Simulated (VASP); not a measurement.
# LaMg (Pm-3m) in VASP: a series of runs

LaMg is run at these levels: r2SCAN; tasks: relaxation of the atoms.

Everything below comes from runs of VASP 6.6.1. Logs are shortened: lines on timing, memory, paths and dates and some standing lists are left out, and cuts for length are marked.

### Step 1. The cell of the first run

It takes space group Pm-3m (No. 221, cubic). The conventional cell has a = 4.039 Å, b = 4.039 Å, c = 4.039 Å, α = 90.00°, β = 90.00°, γ = 90.00°. Within 4.6 Å of La (site symmetry m-3m) lie 8 Mg at 3.50 Å and 6 La at 4.04 Å. Mg (site symmetry m-3m) has 8 La at 3.50 Å and 6 Mg at 4.04 Å within 4.6 Å.

### Step 2. Relaxation of the atoms, r2SCAN

POSCAR

```
LaMg
1.0
    4.0392482500      0.0000000000      0.0000000000
    0.0000000000      4.0392482500      0.0000000000
    0.0000000000      0.0000000000      4.0392482500
La Mg
1 1
Direct
    0.5000000000      0.5000000000      0.5000000000
    0.0000000000      0.0000000000      0.0000000000
```

INCAR.step1

```
SYSTEM = LaMg
PREC = Accurate ; ENCUT = 520
ISMEAR = -1 ; SIGMA = 0.1
LREAL = .FALSE. ; LASPH = .TRUE.
NELM = 60 ; GGA = PE
ALGO = Normal ; EDIFF = 1E-4
LWAVE = .TRUE. ; LCHARG = .FALSE.
```

INCAR.step2

```
SYSTEM = LaMg
PREC = Accurate ; ENCUT = 520
EDIFF = 1E-6 ; ISMEAR = -1
SIGMA = 0.1 ; LREAL = .FALSE.
LASPH = .TRUE. ; NELM = 60
ALGO = Normal ; ISIF = 2
LWAVE = .FALSE. ; LCHARG = .FALSE.
METAGGA = R2SCAN ; LMIXTAU = .TRUE.
IBRION = 2 ; NSW = 50
EDIFFG = -0.01 ; ISTART = 1
```

KPOINTS

```
regular mesh
0
G
  9 9 9
  0 0 0
```

Potentials or basis: VASP PAW PBE potentials, release 64 (La, Mg).

Run with:

```bash
$ cat potpaw_PBE.64/La/POTCAR potpaw_PBE.64/Mg/POTCAR > POTCAR
$ cp INCAR.step1 INCAR
$ mpirun -np 1 vasp_std > vasp.out
$ cp INCAR.step2 INCAR
$ mpirun -np 1 vasp_std > vasp.out
```

OUTCAR:

```text
SYSTEM = LaMg
   PREC = Accurate
   ENCUT = 520
   EDIFF = 1E-6
   ISMEAR = -1
   LREAL = .FALSE.
   LASPH = .TRUE.
   NELM = 60
   ISIF = 2
   METAGGA = R2SCAN
   IBRION = 2
   NSW = 50
   EDIFFG = -0.01
   ISTART = 1

 ion  position               nearest neighbor table
   1  0.500  0.500  0.500-   2 3.50   2 3.50   2 3.50   2 3.50   2 3.50   2 3.50   2 3.50   2 3.50

   2  0.000  0.000  0.000-   1 3.50   1 3.50   1 3.50   1 3.50   1 3.50   1 3.50   1 3.50   1 3.50

  LATTYP: Found a simple cubic cell.
 ALAT       =     4.0392482500

  Lattice vectors:

 A1 = (   4.0392482500,   0.0000000000,   0.0000000000)
 A2 = (   0.0000000000,   4.0392482500,   0.0000000000)
 A3 = (   0.0000000000,   0.0000000000,   4.0392482500)

Analysis of symmetry for initial positions (statically):
=====================================================================
 Subroutine PRICEL returns:
 Original cell was already a primitive cell.

 Routine SETGRP: Setting up the symmetry group for a
 simple cubic supercell.

 Subroutine GETGRP returns: Found 48 space group operations
 (whereof 48 operations were pure point group operations)
 out of a pool of 48 trial point group operations.

The static configuration has the point symmetry O_h .

Analysis of symmetry for dynamics (positions and initial velocities):
=====================================================================
 Subroutine PRICEL returns:
 Original cell was already a primitive cell.

 Routine SETGRP: Setting up the symmetry group for a
 simple cubic supercell.

 Subroutine GETGRP returns: Found 48 space group operations
 (whereof 48 operations were pure point group operations)
 out of a pool of 48 trial point group operations.

The dynamic configuration has the point symmetry O_h .

 Subroutine INISYM returns: Found 48 space group operations
 (whereof 48 operations are pure point group operations),
 and found     1 'primitive' translations

----------------------------------------------------------------------------------------

                                     Primitive cell

  volume of cell :      65.9025

  direct lattice vectors                    reciprocal lattice vectors
     4.039248250  0.000000000  0.000000000     0.247570820  0.000000000  0.000000000
     0.000000000  4.039248250  0.000000000     0.000000000  0.247570820  0.000000000
     0.000000000  0.000000000  4.039248250     0.000000000  0.000000000  0.247570820

  length of vectors
     4.039248250  4.039248250  4.039248250     0.247570820  0.247570820  0.247570820

  position of ions in fractional coordinates (direct lattice)
     0.500000000  0.500000000  0.500000000
     0.000000000  0.000000000  0.000000000

  ion indices of the primitive-cell ions
   primitive index   ion index
                 1           1
                 2           2

----------------------------------------------------------------------------------------

 KPOINTS: regular mesh

Automatic generation of k-mesh.
 Grid dimensions read from file:
 generate k-points for:    9    9    9

 Generating k-lattice:

  Cartesian coordinates                     Fractional coordinates (reciprocal lattice)
     0.027507869  0.000000000  0.000000000     0.111111111  0.000000000  0.000000000
     0.000000000  0.027507869  0.000000000     0.000000000  0.111111111  0.000000000
     0.000000000  0.000000000  0.027507869     0.000000000  0.000000000  0.111111111

  Length of vectors
     0.027507869  0.027507869  0.027507869

  Shift w.r.t. Gamma in fractional coordinates (k-lattice)
     0.000000000  0.000000000  0.000000000

 Subroutine IBZKPT returns following result:
 ===========================================

 Found     35 irreducible k-points:

 Following reciprocal coordinates:
            Coordinates               Weight
  0.000000  0.000000  0.000000      1.000000
  0.111111  0.000000  0.000000      6.000000
  0.222222  0.000000  0.000000      6.000000
  0.333333  0.000000  0.000000      6.000000
  0.444444  0.000000  0.000000      6.000000
  0.111111  0.111111  0.000000     12.000000
[... 16 lines left out ...]
  0.333333  0.333333  0.111111     24.000000
  0.444444  0.333333  0.111111     48.000000
 [... further k-points ...]
   k-points           NKPTS =     35   k-points in BZ     NKDIM =     35   number of bands    NBANDS=     10
   number of dos      NEDOS =    301   number of ions     NIONS =      2
   total plane-waves  NPLWV =  27000
   dimension x,y,z NGX =    30 NGY =   30 NGZ =   30
   dimension x,y,z NGXF=    60 NGYF=   60 NGZF=   60
   ions per type =               1   1
   NGX,Y,Z   is equivalent  to a cutoff of  12.35, 12.35, 12.35 a.u.
   NGXF,Y,Z  is equivalent  to a cutoff of  24.69, 24.69, 24.69 a.u.
 SYSTEM =  LaMg
   PREC   = accura    normal or accurate (medium, high low for compatibility)
   ISTART =      1    job   : 0-new  1-cont  2-samecut
   ICHARG =      0    charge: 1-file 2-atom 10-const
   ISPIN  =      1    spin polarized calculation?
   LNONCOLLINEAR =      F non collinear calculations
   LSORBIT =      F    spin-orbit coupling
   LASPH  =      T    aspherical Exc in radial PAW
   ENCUT  =  520.0 eV  38.22 Ry    6.18 a.u.   7.51  7.51  7.51*2*pi/ulx,y,z
   NELM   =     60;   NELMIN=  2; NELMDL=  0     # of ELM steps
   EDIFF  = 0.1E-05   stopping-criterion for ELM
   LREAL  =      F    real-space projection
   EDIFFG = -.1E-01   stopping-criterion for IOM
   NSW    =     50    number of steps for IOM
   IBRION =      2    ionic relax: 0-MD 1-quasi-New 2-CG
   NFREE  =      1    steps in history (QN), initial steepest desc. (CG)
   ISIF   =      2    stress and relaxation
   ISYM   =      2    0-nonsym 1-usesym 2-fastsym
   POTIM  = 0.5000    time-step for ionic-motion
   TEBEG  =    0.0;   TEEND  =   0.0 temperature during run
   PSTRESS=    0.0 pullay stress
   NELECT =      13.0000    total number of electrons
   NUPDOWN=      -1.0000    fix difference up-down
   EMIN   =  10.00;   EMAX   =-10.00  energy-range for DOS
   EFERMI =   0.00;   METHOD = LEGACY
   ISMEAR =    -1;   SIGMA  =   0.10  broadening in eV -4-tet -1-fermi 0-gaus
   EFERMI_NEDOS =   21; number of points for ismear=-14 and -15
   IALGO  =     38    algorithm
   IMIX   =      4    mixing-type and parameters
     AMIX     =   0.40;   BMIX     =  1.00
     AMIX_MAG =   1.60;   BMIX_MAG =  1.00
  volume/ion in A,a.u.               =      32.95       222.37
  Fermi-wavevector in a.u.,A,eV,Ry     =   0.952991  1.800892 12.356697  0.908192
  Thomas-Fermi vector in A             =   2.081605
   LORBIT       =      0    0 simple, 1 ext, 2 COOP (PROOUT), +10 PAW based schemes
   METAGGA = R2SCAN    functional components
   LHFCALC =     F    Hartree Fock is set to
   AEXX    =    0.0000 exact exchange contribution
   IVDW    =     0    specifies the selected vdW correction
   LEPSILON=     F    determine dielectric tensor
   LRPA    =     F    only Hartree local field effects (RPA)
 conjugate gradient relaxation of ions
 non-spin polarized calculation
  energy-cutoff  :      520.00
  volume of cell :       65.90
 maximum number of plane-waves:      1800
 NGX is ok and might be reduce to    30
   NGX = 15   NGY = 15   NGZ = 15

 number of electron      12.9999998 magnetization

 Free energy of the ion-electron system (eV)
  ---------------------------------------------------
  ext. energy  EPLUGINS =         0.00000000
  ---------------------------------------------------
  free energy    TOTEN  =       -34.16894635 eV

  energy without entropy =      -34.09496944  energy(sigma->0) =      -34.13195790

 E-fermi :   5.1130     XC(G=0):  -9.3965

 val. band max:        5.1127727732   @ k =   0.2222   0.2222   0.1111
 cond. band min:       5.1223012794   @ k =   0.4444   0.3333   0.1111
 fundamental gap:      0.0095285062
 Fermi energy:         5.1130118768

 k-point     1 :       0.0000    0.0000    0.0000
  band No.  band energies     occupation
      1     -29.1503      2.00000
      2     -12.2100      2.00000
      3     -12.2100      2.00000
      4     -12.2100      2.00000
      5       0.1403      2.00000
      6       4.6691      1.97666
      7       4.6691      1.97666
      8       6.9403      0.00000
      9       6.9403      0.00000
     10       6.9403      0.00000

 k-point     2 :       0.1111    0.0000    0.0000
  band No.  band energies     occupation
      1     -29.1469      2.00000
      2     -12.2624      2.00000
      3     -12.2052      2.00000
      4     -12.2052      2.00000
      5       0.3054      2.00000
      6       4.7237      1.96004
      7       4.7391      1.95355
      8       6.8753      0.00000
      9       6.9245      0.00000
     10       6.9245      0.00000

 k-point     3 :       0.2222    0.0000    0.0000
  band No.  band energies     occupation
      1     -29.1382      2.00000
      2     -12.3918      2.00000
      3     -12.1931      2.00000
      4     -12.1931      2.00000
      5       0.7708      2.00000
      6       4.6775      1.97464
      7       4.9352      1.71101
      8       6.7726      0.00000
      9       6.8462      0.00000
     10       6.8472      0.00000

 k-point     4 :       0.3333    0.0000    0.0000
  band No.  band energies     occupation
      1     -29.1284      2.00000
      2     -12.5338      2.00000
      3     -12.1793      2.00000
      4     -12.1793      2.00000
      5       1.4682      2.00000
      6       4.1486      1.99987
      7       5.2069      0.56209
      8       6.6514      0.00000
      9       6.6516      0.00000
     10       6.8393      0.00000

 k-point     5 :       0.4444    0.0000    0.0000
  band No.  band energies     occupation
      1     -29.1220      2.00000
      2     -12.6237      2.00000
      3     -12.1703      2.00000
      4     -12.1703      2.00000
      5       2.3252      2.00000
      6       3.2690      2.00000
      7       5.4354      0.07657
      8       6.4682      0.00000
      9       6.4682      0.00000
     10       6.7110      0.00000

 k-point     6 :       0.1111    0.1111    0.0000
  band No.  band energies     occupation
      1     -29.1435      2.00000
      2     -12.2610      2.00000
      3     -12.2533      2.00000
      4     -12.2005      2.00000
      5       0.4661      2.00000
      6       4.7871      1.92599
      7       4.8051      1.91203
      8       6.7211      0.00000
      9       6.9120      0.00000
     10       6.9284      0.00000
[... 183 lines left out ...]
 k-point    21 :       0.3333    0.2222    0.1111
  band No.  band energies     occupation
      1     -29.1134      2.00000
      2     -12.5014      2.00000
      3     -12.3456      2.00000
      4     -12.2111      2.00000
      5       1.9788      2.00000
      6       4.3386      1.99913
      7       5.2177      0.51947
      8       6.1645      0.00005
      9       6.5349      0.00000
     10       6.8238      0.00000

 k-point    22 :       0.4444    0.2222    0.1111
  band No.  band energies     occupation
      1     -29.1071      2.00000
      2     -12.5881      2.00000
      3     -12.3341      2.00000
      4     -12.2016      2.00000
      5       2.5184      2.00000
      6       3.7418      2.00000
      7       5.2649      0.35937
      8       6.0084      0.00026
      9       6.7791      0.00000
     10       6.9144      0.00000

 k-point    23 :       0.3333    0.3333    0.1111
  band No.  band energies     occupation
      1     -29.1039      2.00000
      2     -12.4862      2.00000
      3     -12.4738      2.00000
      4     -12.1968      2.00000
      5       2.2754      2.00000
      6       4.2871      1.99948
      7       5.1821      0.66775
      8       6.1168      0.00009
      9       6.6712      0.00000
     10       6.8633      0.00000

 k-point    24 :       0.4444    0.3333    0.1111
  band No.  band energies     occupation
      1     -29.0977      2.00000
      2     -12.5652      2.00000
      3     -12.4662      2.00000
      4     -12.1875      2.00000
      5       2.4480      2.00000
      6       4.2509      1.99964
      7       5.1223      0.95359
      8       5.9981      0.00029
      9       6.8376      0.00000
     10       6.9349      0.00000

 [... further k-points ...]

------------------------ aborting loop because EDIFF is reached ----------------------------------------

  FORCE on cell =-STRESS in cart. coord.  units (eV):
  Direction    XX          YY          ZZ          XY          YZ          ZX
  --------------------------------------------------------------------------------------
  -------------------------------------------------------------------------------------
  Total       -0.5605882     -0.5605882     -0.5605882     -0.0000000     -0.0000000      0.0000000
  in kB      -13.6286525    -13.6286525    -13.6286525     -0.0000000     -0.0000000      0.0000000
  external PRESSURE =     -13.6286525 kB  Pullay stress =       0.0000000 kB

 VOLUME and BASIS-vectors are now :
 -----------------------------------------------------------------------------
  energy-cutoff  :      520.00
  volume of cell :       65.90
      direct lattice vectors                 reciprocal lattice vectors
     4.039248250  0.000000000  0.000000000     0.247570820  0.000000000  0.000000000
     0.000000000  4.039248250  0.000000000     0.000000000  0.247570820  0.000000000
     0.000000000  0.000000000  4.039248250     0.000000000  0.000000000  0.247570820

 POSITION                                       TOTAL-FORCE (eV/Angst)
 -----------------------------------------------------------------------------------
      2.01962      2.01962      2.01962         0.000000      0.000000      0.000000
      0.00000      0.00000      0.00000         0.000000      0.000000      0.000000
 -----------------------------------------------------------------------------------
    total drift:                               -0.000000     -0.000000     -0.000000

  FREE ENERGIE OF THE ION-ELECTRON SYSTEM (eV)
  ---------------------------------------------------
  free  energy   TOTEN  =       -34.1689463533 eV

  energy  without entropy=      -34.0949694412  energy(sigma->0) =      -34.13195790

 reached required accuracy - stopping structural energy minimisation
```

Run time: 55 s. Hardware: 1 thread of AMD EPYC 9R45 (Zen 5), shared host; peak memory 0.17 GiB.

What came out:

```yaml
Free_energy: -34.1689 eV
Pressure_after_relaxing: -1.4 GPa
Band_gap_on_the_k_mesh: zero (an odd number of electrons rules out a gap without spin polarisation)
```

Final structure:
```
La Mg
1.0
     4.03925    0.00000    0.00000
     0.00000    4.03925    0.00000
     0.00000    0.00000    4.03925
La Mg
1 1
Cartesian
  2.0196 2.0196 2.0196
  0.0000 0.0000 0.0000
```

Levels at points of the mesh, in eV from the Fermi level:
```
           k point  band 5  band 6  band 7  band 8  band 9  band 10
(0.00, 0.00, 0.00)   -4.97   -0.44   -0.44    1.83    1.83     1.83
```

Caveat: the relaxation stopped at its first step, so nothing moved; the PAW data sets were made with another functional, which shifts forces and pressure a little; spin-orbit coupling is left out, which moves the levels of the heavy elements.

(Part 1 of 2 ends here.)
